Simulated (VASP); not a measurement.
# MgNi3C (Pm-3m) in VASP: further runs

Runs on MgNi3C. Level: PBEsol. Tasks: single point.

All numbers are computed with VASP 6.6.1; they aren't measurements. Logs are shortened: lines on timing, memory, paths and dates and some standing lists are left out, and cuts for length are marked.

**1. The cell of the first run**

The structure is cubic, space group Pm-3m (No. 221). The conventional cell has a = 3.695 Å, b = 3.695 Å, c = 3.695 Å, α = 90.00°, β = 90.00°, γ = 90.00°. Mg (site symmetry m-3m) has 12 Ni at 2.61 Å and 8 C at 3.20 Å within 3.4 Å. Ni (site symmetry 4/mmm) has 2 C at 1.85 Å within 2.5 Å. Within 2.5 Å of C (site symmetry m-3m) lie 6 Ni at 1.85 Å.

**2. Single point, PBEsol (10.09 Å³/atom)**

Input file INCAR:

```
SYSTEM = MgNi3C
ALGO = Normal
EDIFF = 1E-6
ENCUT = 600
GGA = PS
GGA_COMPAT = .False.
ISIF = 2
ISMEAR = 0
LASPH = .True.
LCHARG = .False.
LREAL = .False.
LWAVE = .False.
NBANDS = 26
NELM = 120
PREC = Accurate
SIGMA = 0.1
```

Input file KPOINTS:

```
k-points
0
Gamma
  10 10 10
  0 0 0
```

Input file POSCAR:

```
MgNi3C
1.0
    3.6951970391      0.0000000000      0.0000000000
    0.0000000000      3.6951970391      0.0000000000
    0.0000000000      0.0000000000      3.6951970391
Mg Ni C
1 3 1
Direct
    0.0000000000      0.0000000000      0.0000000000
    0.0000000000      0.5000000000      0.5000000000
    0.5000000000      0.0000000000      0.5000000000
    0.5000000000      0.5000000000      0.0000000000
    0.5000000000      0.5000000000      0.5000000000
```

Potentials or basis: VASP PAW PBE potentials, release 64 (Mg, Ni, C).

Command:

```console
$ cat potpaw_PBE.64/Mg/POTCAR potpaw_PBE.64/Ni/POTCAR potpaw_PBE.64/C/POTCAR > POTCAR
$ mpirun -np 1 vasp_std > vasp.out
```

OUTCAR:

```text
SYSTEM = MgNi3C
   EDIFF = 1E-6
   ENCUT = 600
   GGA = PS
   ISIF = 2
   ISMEAR = 0
   LASPH = .True.
   LREAL = .False.
   NELM = 120
   PREC = Accurate

 ion  position               nearest neighbor table
   1  0.000  0.000  0.000-   2 2.61   3 2.61   4 2.61   2 2.61   3 2.61   2 2.61   4 2.61   2 2.61
                             3 2.61   4 2.61   3 2.61   4 2.61
   2  0.000  0.500  0.500-   5 1.85   5 1.85   4 2.61   1 2.61   1 2.61   4 2.61   1 2.61   3 2.61
                             1 2.61   3 2.61   4 2.61   3 2.61   4 2.61   3 2.61
   3  0.500  0.000  0.500-   5 1.85   5 1.85   4 2.61   1 2.61   1 2.61   4 2.61   2 2.61   4 2.61
                             2 2.61   4 2.61   1 2.61   2 2.61   1 2.61   2 2.61
   4  0.500  0.500  0.000-   5 1.85   5 1.85   3 2.61   1 2.61   2 2.61   3 2.61   2 2.61   1 2.61
                             3 2.61   3 2.61   1 2.61   2 2.61   2 2.61   1 2.61
   5  0.500  0.500  0.500-   2 1.85   3 1.85   4 1.85   4 1.85   3 1.85   2 1.85

  LATTYP: Found a simple cubic cell.
 ALAT       =     3.6951970391

  Lattice vectors:

 A1 = (   3.6951970391,   0.0000000000,   0.0000000000)
 A2 = (   0.0000000000,   3.6951970391,   0.0000000000)
 A3 = (   0.0000000000,   0.0000000000,   3.6951970391)

Analysis of symmetry for initial positions (statically):
=====================================================================
 Subroutine PRICEL returns:
 Original cell was already a primitive cell.

 Routine SETGRP: Setting up the symmetry group for a
 simple cubic supercell.

 Subroutine GETGRP returns: Found 48 space group operations
 (whereof 48 operations were pure point group operations)
 out of a pool of 48 trial point group operations.

The static configuration has the point symmetry O_h .

Analysis of symmetry for dynamics (positions and initial velocities):
=====================================================================
 Subroutine PRICEL returns:
 Original cell was already a primitive cell.

 Routine SETGRP: Setting up the symmetry group for a
 simple cubic supercell.

 Subroutine GETGRP returns: Found 48 space group operations
 (whereof 48 operations were pure point group operations)
 out of a pool of 48 trial point group operations.

The dynamic configuration has the point symmetry O_h .

 Subroutine INISYM returns: Found 48 space group operations
 (whereof 48 operations are pure point group operations),
[... 101 lines left out ...]
   NELM   =    120;   NELMIN=  2; NELMDL= -5     # of ELM steps
   EDIFF  = 0.1E-05   stopping-criterion for ELM
   LREAL  =      F    real-space projection
   EDIFFG = 0.1E-04   stopping-criterion for IOM
   NSW    =      0    number of steps for IOM
   IBRION =     -1    ionic relax: 0-MD 1-quasi-New 2-CG
   NFREE  =      0    steps in history (QN), initial steepest desc. (CG)
   ISIF   =      2    stress and relaxation
   ISYM   =      2    0-nonsym 1-usesym 2-fastsym
   POTIM  = 0.5000    time-step for ionic-motion
   TEBEG  =    0.0;   TEEND  =   0.0 temperature during run
   PSTRESS=    0.0 pullay stress
   NELECT =      36.0000    total number of electrons
   NUPDOWN=      -1.0000    fix difference up-down
   EMIN   =  10.00;   EMAX   =-10.00  energy-range for DOS
   EFERMI =   0.00;   METHOD = LEGACY
   ISMEAR =     0;   SIGMA  =   0.10  broadening in eV -4-tet -1-fermi 0-gaus
   EFERMI_NEDOS =   21; number of points for ismear=-14 and -15
   IALGO  =     38    algorithm
   IMIX   =      4    mixing-type and parameters
     AMIX     =   0.40;   BMIX     =  1.00
     AMIX_MAG =   1.60;   BMIX_MAG =  1.00
  volume/ion in A,a.u.               =      10.09        68.10
  Fermi-wavevector in a.u.,A,eV,Ry     =   1.462867  2.764417 29.116178  2.139979
  Thomas-Fermi vector in A             =   2.579029
   LORBIT       =      0    0 simple, 1 ext, 2 COOP (PROOUT), +10 PAW based schemes
   GGA     = PS    functional components
   LHFCALC =     F    Hartree Fock is set to
   AEXX    =    0.0000 exact exchange contribution
   IVDW    =     0    specifies the selected vdW correction
   LEPSILON=     F    determine dielectric tensor
   LRPA    =     F    only Hartree local field effects (RPA)
 non-spin polarized calculation
 Gauss-broadening in eV      SIGMA  =   0.10
  energy-cutoff  :      600.00
  volume of cell :       50.46
 maximum number of plane-waves:      1743
 NGX is ok and might be reduce to    30
   NGX = 15   NGY = 15   NGZ = 15

 number of electron      35.9999973 magnetization

 Free energy of the ion-electron system (eV)
  ---------------------------------------------------
  ext. energy  EPLUGINS =         0.00000000
  ---------------------------------------------------
  free energy    TOTEN  =       -30.51119460 eV

  energy without entropy =      -30.48290298  energy(sigma->0) =      -30.49704879

 E-fermi :   8.6769     XC(G=0): -12.7105

 val. band max:        8.6706065104   @ k =   0.2000   0.2000   0.1000
 cond. band min:       8.6972972422   @ k =   0.3000   0.3000   0.2000
 fundamental gap:      0.0266907317
 Fermi energy:         8.6769230384

 k-point     1 :       0.0000    0.0000    0.0000
  band No.  band energies     occupation
      1      -5.5378      2.00000
      2       1.9150      2.00000
      3       4.8722      2.00000
      4       4.8722      2.00000
      5       4.8722      2.00000
      6       4.9500      2.00000
[... 685 lines left out ...]
     25      16.9081      0.00000
     26      17.4708      0.00000

 [... further k-points ...]

------------------------ aborting loop because EDIFF is reached ----------------------------------------

  FORCE on cell =-STRESS in cart. coord.  units (eV):
  Direction    XX          YY          ZZ          XY          YZ          ZX
  --------------------------------------------------------------------------------------
  -------------------------------------------------------------------------------------
  Total        4.3493490      4.3493490      4.3493490      0.0000000     -0.0000000      0.0000000
  in kB      138.1090191    138.1090191    138.1090191      0.0000000     -0.0000000      0.0000000
  external PRESSURE =     138.1090191 kB  Pullay stress =       0.0000000 kB

 VOLUME and BASIS-vectors are now :
 -----------------------------------------------------------------------------
  energy-cutoff  :      600.00
  volume of cell :       50.46
      direct lattice vectors                 reciprocal lattice vectors
     3.695197039  0.000000000  0.000000000     0.270621563  0.000000000  0.000000000
     0.000000000  3.695197039  0.000000000     0.000000000  0.270621563  0.000000000
     0.000000000  0.000000000  3.695197039     0.000000000  0.000000000  0.270621563

 POSITION                                       TOTAL-FORCE (eV/Angst)
 -----------------------------------------------------------------------------------
      0.00000      0.00000      0.00000         0.000000      0.000000      0.000000
      0.00000      1.84760      1.84760         0.000000      0.000000      0.000000
      1.84760      0.00000      1.84760         0.000000      0.000000      0.000000
      1.84760      1.84760      0.00000         0.000000      0.000000      0.000000
      1.84760      1.84760      1.84760         0.000000      0.000000      0.000000
 -----------------------------------------------------------------------------------
    total drift:                                0.000000      0.000000     -0.000000

  FREE ENERGIE OF THE ION-ELECTRON SYSTEM (eV)
  ---------------------------------------------------
  free  energy   TOTEN  =       -30.5111945960 eV

  energy  without entropy=      -30.4829029829  energy(sigma->0) =      -30.49704879
```

It took 44 s on 1 thread of Intel Xeon 6975P-C (Granite Rapids), shared host; peak memory 0.23 GiB.

Results:

| Quantity | Value |
| --- | --- |
| Free energy | -30.5112 eV |
| Pressure | 13.8 GPa |
| Band gap on the k mesh | zero (bands 18 and 19 overlap by 1.00 eV) |

Caveat: the cell stands under pressure; the PAW data sets were made with another functional, which shifts forces and pressure a little. Spin polarisation is off, so any magnetic state and its effect on volume and gap are missing.

**3. Single point, PBEsol (10.41 Å³/atom)**

This run uses another cell than the first one, of 10.41 Å³/atom.

Input file INCAR:

```
  PREC = Accurate
  ENCUT = 600
  EDIFF = 1E-6
  ISMEAR = 0
  SIGMA = 0.1
  LREAL = F
  LASPH = T
  NELM = 120
  ALGO = Normal
  ISIF = 2
  LWAVE = F
  LCHARG = F
  GGA = PS
  NBANDS = 26
  GGA_COMPAT = F
```

Input file KPOINTS:

```
regular mesh
0
Gamma
  10 10 10
```

Edit POSCAR of step 2 so:

```diff
@@ -2,5 +2,5 @@
 1.0
-    3.6951970391      0.0000000000      0.0000000000
-    0.0000000000      3.6951970391      0.0000000000
-    0.0000000000      0.0000000000      3.6951970391
+    3.7340967087      0.0000000000      0.0000000000
+    0.0000000000      3.7340967087      0.0000000000
+    0.0000000000      0.0000000000      3.7340967087
 Mg Ni C
```

Potentials or basis: VASP PAW PBE potentials, release 64 (Mg, Ni, C).

Command:

```console
$ cat potpaw_PBE.64/Mg/POTCAR potpaw_PBE.64/Ni/POTCAR potpaw_PBE.64/C/POTCAR > POTCAR
$ mpirun -np 1 vasp_std > vasp.out
```

It took 41 s on 1 thread of Intel Xeon 6975P-C (Granite Rapids), shared host; peak memory 0.23 GiB.

It converged, with:

- Free energy: -30.6128 eV
- Pressure: 6.4 GPa
- Band gap on the k mesh: zero (bands 18 and 19 overlap by 0.96 eV)

Levels at points of the mesh, in eV from the Fermi level:
| k point | band 15 | band 16 | band 17 | band 18 | band 19 | band 20 | band 21 | band 22 |
| --- | --- | --- | --- | --- | --- | --- | --- | --- |
| (0.00, 0.00, 0.00) | -1.47 | -0.78 | -0.78 | -0.78 | -0.49 | 3.62 | 5.30 | 5.30 |
| (0.50, 0.00, 0.00) | -1.48 | -1.08 | -0.78 | 0.17 | 0.17 | 3.71 | 4.39 | 5.96 |
| (0.50, 0.50, 0.00) | -1.45 | -1.08 | -0.45 | -0.09 | -0.09 | 1.37 | 5.00 | 5.87 |
| (0.50, 0.50, 0.50) | -1.15 | -1.15 | -0.72 | -0.72 | -0.72 | 1.31 | 1.31 | 1.31 |

Caveat: the cell stands under pressure; the PAW data sets were made with another functional, which shifts forces and pressure a little. Spin polarisation is off, so any magnetic state and its effect on volume and gap are missing.

**4. Single point, PBEsol**

This run uses another cell than the first one, of 10.74 Å³/atom.

Input file INCAR:

```
SYSTEM = MgNi3C
  PREC = Accurate
  ENCUT = 600
  EDIFF = 1E-6
  ISMEAR = 0
  SIGMA = 0.1
  LREAL = .FALSE.
  LASPH = .TRUE.
  NELM = 120
  ALGO = Normal
  ISIF = 2
  LWAVE = .FALSE.
  LCHARG = .TRUE.
  GGA = PS
  LELF = .TRUE.
  LVHAR = .TRUE.
  NBANDS = 26
  GGA_COMPAT = .FALSE.
```

Input file KPOINTS:

```
Automatic mesh
0
G
  10 10 10
  0 0 0
```

Edit POSCAR of step 3 so:

```diff
@@ -2,5 +2,5 @@
 1.0
-    3.7340967087      0.0000000000      0.0000000000
-    0.0000000000      3.7340967087      0.0000000000
-    0.0000000000      0.0000000000      3.7340967087
+    3.7722023682      0.0000000000      0.0000000000
+    0.0000000000      3.7722023682      0.0000000000
+    0.0000000000      0.0000000000      3.7722023682
 Mg Ni C
```

Command:

```console
$ cat potpaw_PBE.64/Mg/POTCAR potpaw_PBE.64/Ni/POTCAR potpaw_PBE.64/C/POTCAR > POTCAR
$ mpirun -np 1 vasp_std > vasp.out
```

Run time: 41 s. Hardware: 1 thread of Intel Xeon 6975P-C (Granite Rapids), shared host; peak memory 0.23 GiB.

It converged, with:

```
Free energy            : -30.6458 eV
Pressure               : 0.1 GPa
Band gap on the k mesh : zero (bands 18 and 19 overlap by 0.92 eV)
```

Levels at points of the mesh, in eV from the Fermi level:
| k point | band 16 | band 17 | band 18 | band 19 | band 20 | band 21 |
| --- | --- | --- | --- | --- | --- | --- |
| (0.00, 0.00, 0.00) | -0.75 | -0.75 | -0.75 | -0.47 | 3.43 | 5.17 |
| (0.50, 0.00, 0.00) | -1.02 | -0.75 | 0.16 | 0.16 | 3.54 | 4.24 |
| (0.50, 0.50, 0.00) | -1.03 | -0.41 | -0.09 | -0.09 | 1.32 | 4.83 |
| (0.50, 0.50, 0.50) | -1.07 | -0.69 | -0.69 | -0.69 | 1.25 | 1.25 |

Caveat: the PAW data sets were made with another functional, which shifts forces and pressure a little. Spin polarisation is off, so any magnetic state and its effect on volume and gap are missing.

**5. Single point, PBEsol (11.06 Å³/atom)**

This run uses another cell than the first one, of 11.06 Å³/atom.

Input file INCAR:

```
PREC     = Accurate       # precision mode
ENCUT    = 600            # plane-wave cutoff, eV
EDIFF    = 1E-6           # SCF threshold, eV
ISMEAR   = 0              # smearing method
SIGMA    = 0.1            # smearing width, eV
LREAL    = F              # projectors in reciprocal space
LASPH    = T              # aspherical terms in the spheres
NELM     = 120            # most SCF steps
ALGO     = Normal         # electronic algorithm
ISIF     = 2              # what is computed and relaxed
LWAVE    = F              # write WAVECAR
LCHARG   = F              # write CHGCAR
GGA      = PS             # functional
NBANDS   = 26             # bands
GGA_COMPAT= F
```

Input file KPOINTS:

```
regular mesh
0
Gamma
  10 10 10
```

Edit POSCAR of step 4 so:

```diff
@@ -2,5 +2,5 @@
 1.0
-    3.7722023682      0.0000000000      0.0000000000
-    0.0000000000      3.7722023682      0.0000000000
-    0.0000000000      0.0000000000      3.7722023682
+    3.8095533356      0.0000000000      0.0000000000
+    0.0000000000      3.8095533356      0.0000000000
+    0.0000000000      0.0000000000      3.8095533356
 Mg Ni C
```

Potentials or basis: VASP PAW PBE potentials, release 64 (Mg, Ni, C).

Command:

```console
$ cat potpaw_PBE.64/Mg/POTCAR potpaw_PBE.64/Ni/POTCAR potpaw_PBE.64/C/POTCAR > POTCAR
$ mpirun -np 1 vasp_std > vasp.out
```

OUTCAR:

```text
PREC = Accurate
   ENCUT = 600
   EDIFF = 1E-6
   ISMEAR = 0
   LREAL = F
   LASPH = T
   NELM = 120
   ISIF = 2
   GGA = PS

 ion  position               nearest neighbor table
   1  0.000  0.000  0.000-   2 2.69   3 2.69   4 2.69   2 2.69   3 2.69   2 2.69   4 2.69   2 2.69
                             3 2.69   4 2.69   3 2.69   4 2.69
   2  0.000  0.500  0.500-   5 1.90   5 1.90   4 2.69   1 2.69   1 2.69   4 2.69   1 2.69   3 2.69
                             1 2.69   3 2.69   4 2.69   3 2.69   4 2.69   3 2.69
[... 905 lines left out ...]
  -------------------------------------------------------------------------------------
  Total       -1.7874545     -1.7874545     -1.7874545     -0.0000000     -0.0000000     -0.0000000
  in kB      -51.7992415    -51.7992415    -51.7992415     -0.0000000     -0.0000000     -0.0000000
  external PRESSURE =     -51.7992415 kB  Pullay stress =       0.0000000 kB

 VOLUME and BASIS-vectors are now :
 -----------------------------------------------------------------------------
  energy-cutoff  :      600.00
  volume of cell :       55.29
      direct lattice vectors                 reciprocal lattice vectors
     3.809553336  0.000000000  0.000000000     0.262497965  0.000000000  0.000000000
     0.000000000  3.809553336  0.000000000     0.000000000  0.262497965  0.000000000
     0.000000000  0.000000000  3.809553336     0.000000000  0.000000000  0.262497965

 POSITION                                       TOTAL-FORCE (eV/Angst)
 -----------------------------------------------------------------------------------
      0.00000      0.00000      0.00000         0.000000      0.000000      0.000000
      0.00000      1.90478      1.90478         0.000000      0.000000      0.000000
      1.90478      0.00000      1.90478         0.000000      0.000000      0.000000
      1.90478      1.90478      0.00000         0.000000      0.000000      0.000000
      1.90478      1.90478      1.90478         0.000000      0.000000      0.000000
 -----------------------------------------------------------------------------------
    total drift:                                0.000000      0.000000     -0.000000

  FREE ENERGIE OF THE ION-ELECTRON SYSTEM (eV)
  ---------------------------------------------------
  free  energy   TOTEN  =       -30.6204875730 eV

  energy  without entropy=      -30.5910353236  energy(sigma->0) =      -30.60576145
```

Wall time 42 s (1 thread of Intel Xeon 6975P-C (Granite Rapids), shared host); peak memory 0.23 GiB.

What came out:

```
Free energy            : -30.6205 eV
Pressure               : -5.2 GPa
Band gap on the k mesh : zero (bands 18 and 19 overlap by 0.88 eV)
```

Levels at points of the mesh, in eV from the Fermi level:
```csv
k point,band 14,band 15,band 16,band 17,band 18,band 19,band 20,band 21,band 22,band 23
"(0.00, 0.00, 0.00)",-1.34,-1.34,-0.73,-0.73,-0.73,-0.44,3.25,5.04,5.04,5.33
"(0.50, 0.00, 0.00)",-1.35,-1.35,-0.98,-0.73,0.16,0.16,3.38,4.11,5.72,5.72
"(0.50, 0.50, 0.00)",-1.45,-1.32,-0.99,-0.38,-0.09,-0.09,1.27,4.67,5.59,5.59
"(0.50, 0.50, 0.50)",-1.00,-1.00,-1.00,-0.66,-0.66,-0.66,1.19,1.19,1.19,4.61
```

Caveat: the cell stands under tension; the PAW data sets were made with another functional, which shifts forces and pressure a little.

**6. The runs side by side**

```tsv
cell	gap on the mesh (eV)	pressure (GPa)
a = 3.695 Å, 5 atoms	none	13.8
a = 3.734 Å, 5 atoms	none	6.4
a = 3.772 Å, 5 atoms	none	0.1
a = 3.810 Å, 5 atoms	none	-5.2
```

Alike in all rows: task single point; level PBEsol; potentials or basis VASP PAW PBE potentials, release 64 (Mg, Ni, C); no spin polarisation; k mesh 10 × 10 × 10; cutoff (eV) 600; smearing gaussian 0.1 eV.

Caveats: the PAW data sets were made with another functional, which shifts forces and pressure a little; the cell stands under pressure (at least some runs); the cell stands under tension (at least some runs).

Absolute energies hang on the potentials; compare differences alone.
